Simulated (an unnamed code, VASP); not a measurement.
**BaTe: VASP beside the unnamed code**

Wanted: the spread between two codes on one cell, functional and k mesh. The cell is taken from a series of VASP runs on this material, whose earlier steps may have relaxed, scaled or displaced it; both programs get it as it stands.

Main program and level: unnamed code; plane waves, with VASP 6.6.1 beside it; band structure at r2SCAN, band structure at LDA and band structure at LDA, spin-orbit coupling.

## 1. Starting point

It takes space group Fm-3m (No. 225, cubic). Conventional cell: a = 6.986 Å, b = 6.986 Å, c = 6.986 Å, α = 90.00°, β = 90.00°, γ = 90.00°. Ba has 6 Te at 3.49 Å nearest. Nearest to Te lie 6 Ba at 3.49 Å. Farther neighbours and most contacts between anions are not listed.

## 2. The unnamed code: band structure, r2SCAN

The unnamed code runs on its default PAW (the set named soft_2) files.

Levels along a path test the potential and the projectors away from the mesh points.

input.yaml

```yaml
crystal:
  lattice:
    - [0.0, 3.493, 3.493]
    - [3.493, 0.0, 3.493]
    - [3.493, 3.493, 0.0]
  atoms:
    - { symbol: Ba, position: [0.0, 0.0, 0.0] }
    - { symbol: Te, position: [0.5, 0.5, 0.5] }
hamiltonian:
  xc: r2scan
  pseudopotentials: { kind: paw }
kpoints:
  mp_grid: { grid: [6, 6, 6] }
  band_path:
    path:
      - [0.0, 0.0, 0.0]
      - [0.16667, 0.0, 0.16667]
      - [0.33333, 0.0, 0.33333]
      - [0.5, 0.0, 0.5]
      - [0.5, 0.08333, 0.58333]
      - [0.5, 0.19444, 0.69444]
      - [0.5, 0.25, 0.75]
      - [0.45833, 0.29167, 0.75]
      - [0.40278, 0.34722, 0.75]
      - [0.375, 0.375, 0.75]
      - [0.20833, 0.20833, 0.41667]
      - [0.08333, 0.08333, 0.16667]
      - [0.0, 0.0, 0.0]
      - [0.22222, 0.22222, 0.22222]
      - [0.38889, 0.38889, 0.38889]
      - [0.51389, 0.47222, 0.51389]
      - [0.55556, 0.38889, 0.55556]
      - [0.61111, 0.27778, 0.61111]
      - [0.61111, 0.25, 0.63889]
      - [0.56944, 0.25, 0.68056]
      - [0.51389, 0.25, 0.73611]
      - [0.5, 0.27778, 0.72222]
      - [0.5, 0.38889, 0.61111]
      - [0.5, 0.47222, 0.52778]
      - [0.48611, 0.48611, 0.52778]
      - [0.43056, 0.43056, 0.63889]
      - [0.38889, 0.38889, 0.72222]
      - [0.59722, 0.19444, 0.59722]
      - [0.55556, 0.11111, 0.55556]
      - [0.5, 0.0, 0.5]
    npoints: 1
scf:
  occupations: { method: gaussian, width: 0.03 }
  n_extra_bands: 7
output:
  forces: true
  stress: true
  eigenvalues: true
```

Command:

```bash
$ dft run input.yaml --threads 2 --pin off --max-ram 4608MiB --backend cpu --events-out ev --progress --plain --runs-dir out
```

Numbers of over 12 decimals in the logs are rounded to 6 here.

Log:

```text
scf.n_extra_bands = 7 over 13 filled bands (N_el = 26.0): the run solves 20 bands
Engine: dft, aarch64-unknown-linux-gnu
Pseudopotentials: kind: paw
Pseudopotential: Ba, paw, valence charge 10, recommended cutoff 500 eV (meta_gga), Ba.paw
Pseudopotential: Te, paw, valence charge 16, recommended cutoff 500 eV (meta_gga), Te.paw
Functional definition: r2SCAN
  parameter k0 = 0.174
  parameter k1 = 0.065
  parameter a1 = 4.9479
  exchange = r2scan_x(k0 = k0, k1 = k1, a1 = a1)
  correlation = r2scan_c
Crystal: 2 atoms, lattice volume = 85.237 Å³
Basis set: ecut = 500 eV, 2109 PW (Γ), exchange–correlation on 160×160×160 points (64 copies of the dense FFT grid, shifted against one another)
Bands: 20, of which v1, the nominal top of the filled ones, is band 13 counted from 1 (12 counted from 0)
Symmetry: 48 space group operations
Space group: Fm-3m (ITA 225), of the structure as read, at distance tolerance 4.4e-5 Å
k-points: 16 of 216
Non-local potential: Ba, projectors of the file, l = 0: 3, l = 1: 2, l = 2: 2, l = 3: 2
Non-local potential: Te, projectors of the file, l = 0: 2, l = 1: 2, l = 2: 2, l = 3: 2
PAW form: soft (Blöchl's): semilocal exchange-correlation on the pseudo side does not see the compensation charge
PAW frozen core: Ba, regenerated for the run's functional (the file was generated under x = pbe(κ = 0.804, μ = 0.219515), c = pbe(β = 0.066725))
PAW frozen core: Te, regenerated for the run's functional (the file was generated under x = pbe(κ = 0.804, μ = 0.219515), c = pbe(β = 0.066725))
PAW one-centre angular grid: Ba, 302 points (default); XC on 160 Gauss nodes
PAW one-centre angular grid: Te, 590 points (default); XC on 160 Gauss nodes
Initial density: superposition of atomic densities (neutral atoms: chi_scale 0, normalization atom), corrected by the library's trained network
Initial wavefunctions: pseudopotential atomic-orbital guess
Functional: x = r2scan, c = r2scan; τ floored in thin density (d = 2e-4 eV/Å³)
SCF iter   1: F=—  HF=-12963.474516 eV  |F-HF|=—  |Δ(HF+E_count)|=         —  Δρ=3.10e-3  dr2=1.29e-2  dr2_τ=2.66e-3  ethr=1.77e-3  ⟨swp⟩=10.2  Hψ=2205  notcnv=0  defer=2
preconditioner: auto → none  [insulator: Δε(μ)=1.983 eV  Ē_g=12.942 eV  σ=0.030 eV  W_gap=1.00  n_scr=14 (ndim 8)  ℏωp=15.0 eV  f_vac=0.010  D(μ)=0.00/eV (n_scr^D=0)  ε∞_Penn≈2.4]
SCF iter   2: F=—  HF=-12963.515392 eV  |F-HF|=—  |Δ(HF+E_count)|=   4.09e-2  Δρ=1.27e-3  dr2=8.61e-4  dr2_τ=1.93e-4  ethr=4.98e-5  ⟨swp⟩=3.1  Hψ=740  notcnv=0  defer=28
SCF iter   3: F=—  HF=-12963.515783 eV  |F-HF|=—  |Δ(HF+E_count)|=   3.91e-4  Δρ=5.57e-4  dr2=1.54e-4  dr2_τ=1.46e-5  ethr=3.31e-6  ⟨swp⟩=2.0  Hψ=558  notcnv=0  defer=28
SCF iter   4: F=—  HF=-12963.515923 eV  |F-HF|=—  |Δ(HF+E_count)|=   1.40e-4  Δρ=1.85e-4  dr2=1.47e-5  dr2_τ=1.26e-6  ethr=5.92e-7  ⟨swp⟩=2.0  Hψ=404  notcnv=0  defer=28
SCF iter   5: F=—  HF=-12963.515941 eV  |F-HF|=—  |Δ(HF+E_count)|=   1.81e-5  Δρ=1.37e-5  dr2=1.49e-7  dr2_τ=3.60e-9  ethr=5.64e-8  ⟨swp⟩=2.0  Hψ=404  notcnv=0  defer=28
SCF iter   6: F=-12963.515941 eV  HF=-12963.515941 eV  |F-HF|=6.38e-9  |Δ(HF+E_count)|=   1.45e-7  Δρ=2.86e-6  dr2=5.13e-9  dr2_τ=6.91e-10  ethr=3.85e-10  ⟨swp⟩=12.1  Hψ=2014  notcnv=0
SCF 1 converged in 6 iterations: F = -12963.515941 eV  dr2 = 5.13e-9
  greatest PAW one-centre occupation: 0.997 electrons in one spin orbital (limit 2), on the Te atom at site 1 (counted from 0), in its partial waves of l = 2
NSCF: frozen V_eff on 30 k-points
SCF converged after 6 iterations
Free energy (F): -12963.515941 eV
Harris-Foulkes:  -12963.515941 eV  (|F-HF|=6.38e-9)
Internal energy: -12963.515941 eV  (E = F + TS)
E sigma→0 (E₀):  -12963.515941 eV
Fermi energy:    7.205141 eV
--- Per-component energies (eV) ---
  E_band       = -348.944624
  E_kinetic    = 349.862994
  E_local      = -1841.608843  (includes V_loc(G=0)·N_el)
  E_nonlocal   = -254.201887
  E_hartree    = 1035.806189
  E_xc         = -273.464913
  E_vxc        = -260.474244  (∫ρ·V_xc dr)
  E_paw        = -9938.708473  (= ΣΔE_a)
  E_vpaw       = -428.045022  (= ΣTr[D̂ρ^β])
  E_aug_tail   = -0.000039  (compensation charges beyond the density's cutoff)
  E_vtau       = 13.910750  (kinetic-family band-sum trace: ∫τ·v_τ [+ j·A + Jᵃ·Aᵃ] dr)
  E_ewald      = -2041.556240
  E_core_change = 0.355271  (= ΣΔE_core)
  E_smearing   = -0.000000  (= −TS)
  E_closure    = -0.000000  (closes the sum)
  Σ components = -12963.515941   (vs F -12963.515941, Δ=0.00e0)
--- Forces (eV/Å), atoms counted from 1 ---
  atom   1  Ba    -0.00000000     0.00000000     0.00000000
  atom   2  Te     0.00000000     0.00000000     0.00000000
  max |Σ_I F_I| component: 2.47e-29 eV/Å
--- Stress (GPa, compression-positive) ---
        1.086133      -0.000000      -0.000000
       -0.000000       1.086133      -0.000000
        0.000000       0.000000       1.086133
  P = ⅓ Tr σ = 1.0861 GPa (10.861 kbar)
--- Band table (eV; the first three rows and the last of 16) ---
  k-point 0: bands = [... 9 lower, -3.5380, 6.2356, 6.2356, 6.2356, 9.6540, 9.6540, 9.6540, 9.9269, ... 3 higher]
  k-point 1: bands = [... 9 lower, -3.3290, 5.4977, 5.8885, 5.8885, 9.7003, 9.9941, 9.9941, 10.9332, ... 3 higher]
  k-point 2: bands = [... 9 lower, -2.9374, 4.4819, 5.3712, 5.3712, 10.1024, 10.8826, 10.8826, 12.2541, ... 3 higher]
  k-point 15: bands = [... 9 lower, -3.1584, 5.2014, 5.2256, 5.5360, 9.2025, 11.2605, 11.6196, 12.2277, ... 3 higher]
```

It took 4.5 s on 2 threads of Arm Neoverse V2, shared host; peak memory 0.61 GiB.

## 3. VASP: band structure, r2SCAN

The same cell, functional, mesh and smearing now go to VASP, with its own data sets and cutoff.

Lines of VASP's logs that name or quote its potential files are left out.

INCAR

```
SYSTEM = BaTe
PREC = Accurate
ENCUT = 350
EDIFF = 1E-06
NELM = 100
ISMEAR = 0
SIGMA = 0.03
LREAL = .FALSE.
ALGO = Normal
METAGGA = R2SCAN
LASPH = .TRUE.
NBANDS = 20
LORBIT = 11
LWAVE = .FALSE.
LCHARG = .FALSE.
KPAR = 4
```

POSCAR

```
BaTe
1.0
    0.0000000000      3.4930000000      3.4930000000
    3.4930000000      0.0000000000      3.4930000000
    3.4930000000      3.4930000000      0.0000000000
Ba Te
1 1
Direct
    0.0000000000      0.0000000000      0.0000000000
    0.5000000000      0.5000000000      0.5000000000
```

KPOINTS

```
Automatic mesh
0
Gamma
6 6 6
0 0 0
```

KPOINTS_OPT

```
Line mode
10
Line-mode
Reciprocal
  0.00000000   0.00000000   0.00000000 GAMMA
  0.50000000   0.00000000   0.50000000 X

  0.50000000   0.00000000   0.50000000 X
  0.50000000   0.25000000   0.75000000 W

  0.50000000   0.25000000   0.75000000 W
  0.37500000   0.37500000   0.75000000 K

  0.37500000   0.37500000   0.75000000 K
  0.00000000   0.00000000   0.00000000 GAMMA

  0.00000000   0.00000000   0.00000000 GAMMA
  0.50000000   0.50000000   0.50000000 L

  0.50000000   0.50000000   0.50000000 L
  0.62500000   0.25000000   0.62500000 U

  0.62500000   0.25000000   0.62500000 U
  0.50000000   0.25000000   0.75000000 W

  0.50000000   0.25000000   0.75000000 W
  0.50000000   0.50000000   0.50000000 L

  0.50000000   0.50000000   0.50000000 L
  0.37500000   0.37500000   0.75000000 K

  0.62500000   0.25000000   0.62500000 U
  0.50000000   0.00000000   0.50000000 X
```

The projector-augmented-wave data sets are Ba_sv and Te (PBE family, release 64).

Command:

```bash
$ mpirun -np 4 vasp_std
```

Log:

```text
[banner, memory and clock lines left out]
running    4 mpi-ranks, on    1 nodes
 distrk:  each k-point on    1 cores,    4 groups
 distr:  one band on    1 cores,    1 groups

 POSCAR found type information on POSCAR BaTe
 POSCAR found :  2 types and       2 ions
|                                                                             |
|               ----> ADVICE to this user running VASP <----                  |
|                                                                             |
|     You enforced a specific xc type in the INCAR file but a different       |
|     [... a line on the potential file left out ...]
|     I HOPE YOU KNOW WHAT YOU ARE DOING!                                     |
|                                                                             |

 LDA part: xc-table for (None), standard interpolation
 POSCAR, INCAR and KPOINTS ok, starting setup
 FFT: planning ... GRIDC
 FFT: planning ... GRID_SOFT
 FFT: planning ... GRID
 WAVECAR not read
 entering main loop
       N       E                     dE             d eps       ncg     rms          rms(c)
DAV:   1     0.125457269471E+02    0.12546E+02   -0.48519E+03   640   0.499E+02
DAV:   2    -0.560308271052E+02   -0.68577E+02   -0.63396E+02   864   0.117E+02
DAV:   3    -0.593524543223E+02   -0.33216E+01   -0.32955E+01   824   0.250E+01
DAV:   4    -0.594040125595E+02   -0.51558E-01   -0.51527E-01   836   0.331E+00
DAV:   5    -0.594054656229E+02   -0.14531E-02   -0.14530E-02   792   0.473E-01    0.416E+00
DAV:   6    -0.560204848671E+02    0.33850E+01   -0.10033E+00   908   0.448E+00    0.296E+00
DAV:   7    -0.560108037895E+02    0.96811E-02   -0.19542E-01   732   0.217E+00    0.103E+00
DAV:   8    -0.560102282293E+02    0.57556E-03   -0.20406E-02   708   0.704E-01    0.102E+00
DAV:   9    -0.560111229292E+02   -0.89470E-03   -0.21559E-03   740   0.267E-01    0.242E-01
DAV:  10    -0.560114310110E+02   -0.30808E-03   -0.39572E-04   776   0.106E-01    0.458E-02
DAV:  11    -0.560114821689E+02   -0.51158E-04   -0.53841E-05   716   0.413E-02    0.297E-02
DAV:  12    -0.560114830038E+02   -0.83483E-06   -0.17924E-06   808   0.844E-03
   1 F= -.56011483E+02 E0= -.56011483E+02  d E =-.870256E-18
 Start KPOINTS_OPT (optional k-point list driver)
k-point batch [1-16\100]
       N       E                     dE             ncg
DAV:   1    -0.785980352104E+03   -0.52312E+04      640
DAV:   2    -0.186922003430E+04   -0.10832E+04      852
DAV:   3    -0.192515857120E+04   -0.55939E+02      780
DAV:   4    -0.192650439398E+04   -0.13458E+01      884
DAV:   5    -0.192654010883E+04   -0.35715E-01      808
DAV:   6    -0.192654139039E+04   -0.12816E-02      844
DAV:   7    -0.192654144028E+04   -0.49886E-04      796
DAV:   8    -0.192654144231E+04   -0.20318E-05      612
DAV:   9    -0.192654144238E+04   -0.68088E-07      460
[...]
k-point batch [97-100\100]
       N       E                     dE             ncg
DAV:   1     0.453690146358E+04   -0.17139E+04      160
DAV:   2     0.426833294923E+04   -0.26857E+03      220
DAV:   3     0.425502222315E+04   -0.13311E+02      180
DAV:   4     0.425476886555E+04   -0.25336E+00      224
DAV:   5     0.425475989526E+04   -0.89703E-02      188
DAV:   6     0.425475963263E+04   -0.26263E-03      212
DAV:   7     0.425475962274E+04   -0.98953E-05      208
DAV:   8     0.425475962236E+04   -0.37551E-06      176
```

Hardware: 4 MPI ranks of AMD EPYC 7R43 (Zen 3), shared host.

Parts of OUTCAR (step 3):

```text
ion  position               nearest neighbor table
   1  0.000  0.000  0.000-   2 3.49   2 3.49   2 3.49   2 3.49   2 3.49   2 3.49
   2  0.500  0.500  0.500-   1 3.49   1 3.49   1 3.49   1 3.49   1 3.49   1 3.49

  LATTYP: Found a face centered cubic cell.
 ALAT       =     6.9860000000

 Subroutine GETGRP returns: Found 48 space group operations
 (whereof 48 operations were pure point group operations)

The static configuration has the point symmetry O_h .

 Found     16 irreducible k-points:

   k-points           NKPTS =     16   k-points in BZ     NKDIM =     16   number of bands    NBANDS=     20

   dimension x,y,z NGX =    30 NGY =   30 NGZ =   30
   dimension x,y,z NGXF=    60 NGYF=   60 NGZF=   60

   ENCUT  =  350.0 eV  25.72 Ry    5.07 a.u.   7.54  7.54  7.54*2*pi/ulx,y,z

   NELECT =      16.0000    total number of electrons

 k-points in reciprocal lattice and weights: Automatic mesh
   0.00000000  0.00000000  0.00000000       0.005
   0.16666667  0.00000000  0.00000000       0.037
   0.33333333  0.00000000  0.00000000       0.037
   0.50000000  0.00000000  0.00000000       0.019
   0.16666667  0.16666667  0.00000000       0.028
   0.33333333  0.16666667  0.00000000       0.111
   0.50000000  0.16666667  0.00000000       0.111
  -0.33333333  0.16666667  0.00000000       0.111
  -0.16666667  0.16666667  0.00000000       0.056
[...]
-0.33333333  0.33333333  0.16666667       0.111
  -0.33333333  0.50000000  0.16666667       0.056

 average (electrostatic) potential at core
       1 -42.0432       2 -95.1369

 E-fermi :   2.2769

 k-point     1 :       0.0000    0.0000    0.0000
  band No.  band energies     occupation
    ...
      4     -10.4201      2.00000
      5      -7.7253      2.00000
      6       2.1039      2.00000
      7       2.1039      2.00000
      8       2.1039      2.00000
      9       5.4424      0.00000
     10       5.4424      0.00000
     11       5.4424      0.00000
     12       5.7181      0.00000
     13       6.1342      0.00000
    ...

 k-point     2 :       0.1667    0.0000    0.0000
  band No.  band energies     occupation
    ...
      4     -10.4226      2.00000
      5      -7.5161      2.00000
      6       1.3340      2.00000
      7       1.7313      2.00000
      8       1.7313      2.00000
      9       5.5183      0.00000
     10       5.7955      0.00000
     11       5.7955      0.00000
     12       6.7440      0.00000
     13       6.9110      0.00000
    ...

 k-point     3 :       0.3333    0.0000    0.0000
  band No.  band energies     occupation
    ...
      4     -10.4275      2.00000
      5      -7.1223      2.00000
      6       0.2885      2.00000
      7       1.1865      2.00000
      8       1.1865      2.00000
      9       5.9585      0.00000
     10       6.7056      0.00000
     11       6.7056      0.00000
     12       8.0545      0.00000
     13       8.6278      0.00000
    ...

  Total        0.7704258      0.7704258      0.7704258      0.0000000      0.0000000      0.0000000
  in kB       14.4815696     14.4815696     14.4815696      0.0000000      0.0000000      0.0000000
  external PRESSURE =      14.4815696 kB  Pullay stress =       0.0000000 kB

  energy-cutoff  :      350.00
  volume of cell :       85.24
      direct lattice vectors                 reciprocal lattice vectors
     0.000000000  3.493000000  3.493000000    -0.143143430  0.143143430  0.143143430
     3.493000000  0.000000000  3.493000000     0.143143430 -0.143143430  0.143143430
     3.493000000  3.493000000  0.000000000     0.143143430  0.143143430 -0.143143430

 POSITION                                       TOTAL-FORCE (eV/Angst)
 -----------------------------------------------------------------------------------
      0.00000      0.00000      0.00000         0.000000      0.000000     -0.000000
      3.49300      3.49300      3.49300        -0.000000     -0.000000      0.000000
 -----------------------------------------------------------------------------------
    total drift:                               -0.000000      0.000000      0.000000

  FREE ENERGIE OF THE ION-ELECTRON SYSTEM (eV)
  ---------------------------------------------------
  free  energy   TOTEN  =       -56.0114830038 eV

  energy  without entropy=      -56.0114830038  energy(sigma->0) =      -56.01148300

 total charge
# of ion       s       p       d       tot
------------------------------------------
    1        2.018   5.626   0.249   7.893
    2        1.345   2.188   0.003   3.536
--------------------------------------------------
tot          3.363   7.814   0.252  11.429

[... 3 further parts left out ...]
```

Harder data sets than Ba_sv exist (the GW ones), and pressures, volumes and forces can shift noticeably with them.

## 4. Differences

Known differences besides the potentials themselves: VASP keeps PBE cores, the unnamed code makes them for the functional; the data sets hold 26 valence electrons in the unnamed code (default PAW (the set named soft_2) files) and 16 in VASP; the cutoff is 500 eV in the unnamed code and 350 eV in VASP. Total energies have different zeros and are not compared.

The two programs side by side:

| quantity | unnamed code | VASP | difference |
| --- | --- | --- | --- |
| pressure (GPa) | 1.09 | 1.45 | -0.36 |
| gap over the path points (eV) | 1.939 | 1.860 | +0.079 |

Levels at points of the path, from each program's valence-band top (eV; 3 filled, then empty):

```csv
k (reciprocal lattice),unnamed code,VASP
0.000 0.000 0.000,0.00 0.00 0.00 3.42 3.42 3.42,0.00 0.00 0.00 3.34 3.34 3.34
0.167 0.000 0.167,-1.07 -0.18 -0.18 2.90 4.13 4.25,-1.11 -0.20 -0.20 2.83 4.06 4.21
0.333 0.000 0.333,-1.46 -0.34 -0.34 2.20 4.74 4.92,-1.52 -0.37 -0.37 2.13 4.68 4.87
0.500 0.000 0.500,-1.08 -0.36 -0.36 1.94 5.03 5.47,-1.15 -0.39 -0.39 1.86 4.95 5.39
0.500 0.083 0.583,-1.07 -0.60 -0.47 2.23 5.20 5.91,-1.13 -0.64 -0.51 2.17 5.13 5.84
0.500 0.194 0.694,-1.14 -0.98 -0.77 3.27 4.67 5.45,-1.19 -1.04 -0.82 3.24 4.66 5.38
0.500 0.250 0.750,-1.23 -0.89 -0.89 3.95 3.95 5.52,-1.28 -0.95 -0.95 3.93 3.93 5.45
0.458 0.292 0.750,-1.22 -0.95 -0.81 3.47 4.50 5.59,-1.28 -1.02 -0.87 3.44 4.49 5.53
0.403 0.347 0.750,-1.21 -1.00 -0.74 3.06 5.24 5.86,-1.26 -1.06 -0.79 3.02 5.24 5.81
0.375 0.375 0.750,-1.20 -1.01 -0.73 3.00 5.50 5.73,-1.26 -1.07 -0.78 2.96 5.51 5.70
```

Among the levels compared at these points, filled levels agree within 72 meV and empty ones within 83 meV.

(Part 1 of 2 ends here.)

[Lines on the potential files, build, host, timing and source positions are cut from VASP's logs without a mark.]

[Logs are printed without paths, hosts, clocks, repeated set-up lines and the standing remarks that a program may print on its own settings, such as how far it seeks lower states.]

[Hosts, paths, dates, database ids (printed as entryN), source tags and the programs' standing remarks are cut or masked in the printed files.]
